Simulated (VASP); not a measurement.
# Shielding tensors and field gradients of SrHfO3

Wanted: the shieldings and field gradients at the nuclei of SrHfO3. The cell has space group P4mm, a computed entry that need not be the common form of this compound. The start is a computed cell from the Materials Project.

Method: LDA; plane waves and PAW (Hf_sv_GW, Sr_sv, O), in the first sound run; inputs show where later runs differ, in VASP 6.6.1.

## Step 1: The structure

It takes space group P4mm (No. 99, tetragonal). The conventional cell has a = 4.138 Å, b = 4.138 Å, c = 4.147 Å, α = 90.00°, β = 90.00°, γ = 90.00°. Hf has 6 O at 2.04 to 2.10 Å nearest. Sr has 12 O at 2.82 to 3.05 Å nearest. Nearest to O lie 2 Hf at 2.04 to 2.10 Å and 4 Sr at 2.93 Å. Nearest to O lie 2 Hf at 2.07 Å and 4 Sr at 2.82 to 3.05 Å. Farther neighbours and most contacts between anions are not listed.

Structure file:

```xyz
5
Lattice="4.1381 0.0000 0.0000 0.0000 4.1381 0.0000 0.0000 0.0000 4.1467" Properties=species:S:1:pos:R:3 pbc="T T T"
Hf    0.0000    0.0000    4.1170
Sr    2.0691    2.0691    2.1348
O     0.0000    0.0000    2.0150
O     0.0000    2.0691    4.0440
O     2.0691    0.0000    4.0440
```

## Step 2: Ground state

A ground-state run shows first whether the cell has a gap, which the next steps need; its size sets how fine their mesh has to be.

Contents of INCAR:

```
SYSTEM = SrHfO3
PREC = Accurate
ENCUT = 520
EDIFF = 1E-07
NELM = 100
ISMEAR = 0
SIGMA = 0.01
LREAL = .FALSE.
ALGO = Normal
GGA = CA
NBANDS = 26
LASPH = .TRUE.
LORBIT = 11
LWAVE = .FALSE.
LCHARG = .FALSE.
KPAR = 2
```

Contents of POSCAR:

```
SrHfO3
1.0
    4.1381090000      0.0000000000      0.0000000000
    0.0000000000      4.1381090000      0.0000000000
    0.0000000000      0.0000000000      4.1467360000
Hf Sr O
1 1 3
Direct
    0.0000000000      0.0000000000      0.9928190000
    0.5000000000      0.5000000000      0.5148160000
    0.0000000000      0.0000000000      0.4859320000
    0.0000000000      0.5000000000      0.9752170000
    0.5000000000      0.0000000000      0.9752170000
```

Contents of KPOINTS:

```
Automatic mesh
0
Gamma
6 6 6
0 0 0
```

Potentials, in the order of the species: Hf_sv_GW, Sr_sv and O (PBE family, release 64).

Started as:

```console
mpirun -np 2 vasp_std
```

The log of the run:

```text
[banner, memory and clock lines left out]
running    2 mpi-ranks, on    1 nodes
 distrk:  each k-point on    1 cores,    2 groups
 distr:  one band on    1 cores,    1 groups

 POSCAR found type information on POSCAR HfSrO
 POSCAR found :  3 types and       5 ions
|                                                                             |
|               ----> ADVICE to this user running VASP <----                  |
|                                                                             |
|     You enforced a specific xc type in the INCAR file but a different       |
|     [... a line on the potential file left out ...]
|     I HOPE YOU KNOW WHAT YOU ARE DOING!                                     |
|                                                                             |

 LDA part: xc-table for (Slater(with rela. corr.)+CA(PZ))
 , standard interpolation
 POSCAR, INCAR and KPOINTS ok, starting setup
 FFT: planning ... GRIDC
 FFT: planning ... GRID_SOFT
 FFT: planning ... GRID
 WAVECAR not read
 entering main loop
       N       E                     dE             d eps       ncg     rms          rms(c)
DAV:   1     0.280774042229E+03    0.28077E+03   -0.22472E+04  2080   0.150E+03
DAV:   2    -0.403924799451E+02   -0.32117E+03   -0.31299E+03  2756   0.344E+02
DAV:   3    -0.570039453378E+02   -0.16611E+02   -0.16562E+02  2732   0.854E+01
DAV:   4    -0.576080322454E+02   -0.60409E+00   -0.60347E+00  3362   0.947E+00
DAV:   5    -0.576135921636E+02   -0.55599E-02   -0.55597E-02  2708   0.865E-01    0.878E+01
DAV:   6    -0.503282256805E+02    0.72854E+01   -0.38996E+01  2328   0.328E+01    0.744E+01
DAV:   7    -0.499813784786E+02    0.34685E+00   -0.29817E+00  2768   0.109E+01    0.572E+01
DAV:   8    -0.502570241758E+02   -0.27565E+00   -0.12881E+00  2536   0.839E+00    0.623E+01
DAV:   9    -0.499078329849E+02    0.34919E+00   -0.92630E-01  2386   0.695E+00    0.205E+01
DAV:  10    -0.499087883264E+02   -0.95534E-03   -0.28423E-02  3090   0.951E-01    0.862E+00
DAV:  11    -0.499086263444E+02    0.16198E-03   -0.80233E-04  2832   0.176E-01    0.485E+00
DAV:  12    -0.499085407990E+02    0.85545E-04   -0.21578E-04  3180   0.955E-02    0.178E+00
DAV:  13    -0.499085218063E+02    0.18993E-04   -0.10188E-04  3332   0.586E-02    0.671E-01
DAV:  14    -0.499085222913E+02   -0.48504E-06   -0.75610E-06  2916   0.158E-02    0.325E-01
DAV:  15    -0.499085219810E+02    0.31029E-06   -0.14309E-06  3152   0.729E-03    0.106E-01
DAV:  16    -0.499085219199E+02    0.61174E-07   -0.39035E-07  2796   0.403E-03
   1 F= -.49908522E+02 E0= -.49908522E+02  d E =-.383521E-89
```

Elapsed: 13 s, on 2 MPI ranks of Intel Xeon 6975P-C (Granite Rapids), shared host; peak memory 0.41 GiB.

Lines that name or quote the potential files are left out of all logs, and their timing lines are given in words.

Parts of OUTCAR (step 2):

```text
ion  position               nearest neighbor table
   1  0.000  0.000  0.993-   3 2.04   4 2.07   5 2.07   4 2.07   5 2.07   3 2.10   2 3.53   2 3.53
                             2 3.53   2 3.53   2 3.64   2 3.64   2 3.64   2 3.64
   2  0.500  0.500  0.515-   4 2.82   5 2.82   5 2.82   4 2.82   3 2.93   3 2.93   3 2.93   3 2.93
                             4 3.05   5 3.05   4 3.05   5 3.05   1 3.53   1 3.53   1 3.53   1 3.53
   3  0.000  0.000  0.486-   1 2.04   1 2.10   2 2.93   2 2.93   2 2.93   2 2.93
   4  0.000  0.500  0.975-   1 2.07   1 2.07   2 2.82   2 2.82   2 3.05   2 3.05
   5  0.500  0.000  0.975-   1 2.07   1 2.07   2 2.82   2 2.82   2 3.05   2 3.05

  LATTYP: Found a simple tetragonal cell.
 ALAT       =     4.1381090000
 C/A-ratio  =     1.0020847687

 Subroutine GETGRP returns: Found  8 space group operations
 (whereof  8 operations were pure point group operations)

The static configuration has the point symmetry C_4v.

 Found     40 irreducible k-points:

   k-points           NKPTS =     40   k-points in BZ     NKDIM =     40   number of bands    NBANDS=     26

   dimension x,y,z NGX =    32 NGY =   32 NGZ =   32
   dimension x,y,z NGXF=    64 NGYF=   64 NGZF=   64

   ENCUT  =  520.0 eV  38.22 Ry    6.18 a.u.   7.69  7.69  7.71*2*pi/ulx,y,z

   NELECT =      40.0000    total number of electrons

 k-points in reciprocal lattice and weights: Automatic mesh
   0.00000000  0.00000000  0.00000000       0.005
   0.16666667  0.00000000  0.00000000       0.019
   0.33333333  0.00000000  0.00000000       0.019
   0.50000000  0.00000000  0.00000000       0.009
   0.16666667  0.16666667  0.00000000       0.019
   0.33333333  0.16666667  0.00000000       0.037
   0.50000000  0.16666667  0.00000000       0.019
   0.33333333  0.33333333  0.00000000       0.019
   0.50000000  0.33333333  0.00000000       0.019
[...]
0.50000000  0.33333333  0.50000000       0.019
   0.50000000  0.50000000  0.50000000       0.005

 average (electrostatic) potential at core
       1 -85.8399       2 -35.6330       3 -69.6431       4 -69.6652       5 -69.6652

 E-fermi :   3.2904

 k-point     1 :       0.0000    0.0000    0.0000
  band No.  band energies     occupation
    ...
     16       2.1664      2.00000
     17       2.1664      2.00000
     18       2.8587      2.00000
     19       2.8587      2.00000
     20       2.8826      2.00000
     21       6.7267      0.00000
     22       6.8063      0.00000
     23       6.8063      0.00000
     24       7.4815      0.00000
     25       8.0774      0.00000
    ...

 k-point     2 :       0.1667    0.0000    0.0000
  band No.  band energies     occupation
    ...
     16       1.9013      2.00000
     17       1.9926      2.00000
     18       2.1215      2.00000
     19       2.7738      2.00000
     20       2.8082      2.00000
     21       6.9004      0.00000
     22       7.3823      0.00000
     23       7.3832      0.00000
     24       8.0501      0.00000
     25       8.4641      0.00000
    ...

 k-point     3 :       0.3333    0.0000    0.0000
  band No.  band energies     occupation
    ...
     16       1.4171      2.00000
     17       1.4277      2.00000
     18       1.6868      2.00000
     19       2.6840      2.00000
     20       2.7172      2.00000
     21       7.1658      0.00000
     22       8.5548      0.00000
     23       8.6841      0.00000
     24       9.0886      0.00000
     25       9.2588      0.00000
    ...

  Total       -3.4731808     -3.4731808     -3.4313483      0.0000000      0.0000000      0.0000000
  in kB      -78.3660103    -78.3660103    -77.4221362      0.0000000      0.0000000      0.0000000
  external PRESSURE =     -78.0513856 kB  Pullay stress =       0.0000000 kB

  energy-cutoff  :      520.00
  volume of cell :       71.01
      direct lattice vectors                 reciprocal lattice vectors
     4.138109000  0.000000000  0.000000000     0.241656273  0.000000000  0.000000000
     0.000000000  4.138109000  0.000000000     0.000000000  0.241656273  0.000000000
     0.000000000  0.000000000  4.146736000     0.000000000  0.000000000  0.241153524

 POSITION                                       TOTAL-FORCE (eV/Angst)
 -----------------------------------------------------------------------------------
      0.00000      0.00000      4.11696         0.000000      0.000000     -0.005891
      2.06905      2.06905      2.13481         0.000000     -0.000000      0.082068
      0.00000      0.00000      2.01503         0.000000      0.000000      0.006444
      0.00000      2.06905      4.04397         0.000000      0.000000     -0.041310
      2.06905      0.00000      4.04397         0.000000      0.000000     -0.041310
 -----------------------------------------------------------------------------------
    total drift:                                0.000000      0.000000     -0.000226

  FREE ENERGIE OF THE ION-ELECTRON SYSTEM (eV)
  ---------------------------------------------------
  free  energy   TOTEN  =       -49.9085219199 eV

  energy  without entropy=      -49.9085219199  energy(sigma->0) =      -49.90852192

 total charge
# of ion       s       p       d       f       tot
--------------------------------------------------
    1        4.364   6.046   1.282   0.155  11.847
    2        1.991   5.707   0.164   0.000   7.862
    3        1.545   3.468   0.000   0.000   5.013
    4        1.545   3.471   0.000   0.000   5.016
    5        1.545   3.471   0.000   0.000   5.016
--------------------------------------------------
tot         10.990  22.164   1.446   0.155  34.754

[... 3 further parts left out ...]
```

The gap is read on the k-mesh alone, so it is an upper bound where the band edges lie off the mesh. The PAW data sets were made with PBE, though LDA sets exist; this is a small mismatch.

Numbers from this step:

```
free energy (TOTEN)            : -49.91 eV
Fermi energy                   : 3.290 eV
pressure                       : -7.805 GPa
gap on the k-mesh              : 3.576 eV
least direct gap on the k-mesh : 3.844 eV
```

The cell has a gap of 3.58 eV on this mesh and a pressure of -7.8 GPa, which holds the misfit of the given cell and coordinates with this functional, and any error of cutoff, mesh and data sets. Spin-orbit coupling is left out, which can shift or reorder these edges. Forces of up to 0.082 eV/Å remain in these settings, with PBE data sets under LDA.

(Part 1 of 6 ends here.)

[Lines on the potential files, build, host, timing and source positions are cut from VASP's logs without a mark.]

[Logs are printed without paths, hosts, clocks, repeated set-up lines and the standing remarks that a program may print on its own settings, such as how far it seeks lower states.]

[Hosts, paths, dates, database ids (printed as entryN), source tags and the programs' standing remarks are cut or masked in the printed files.]
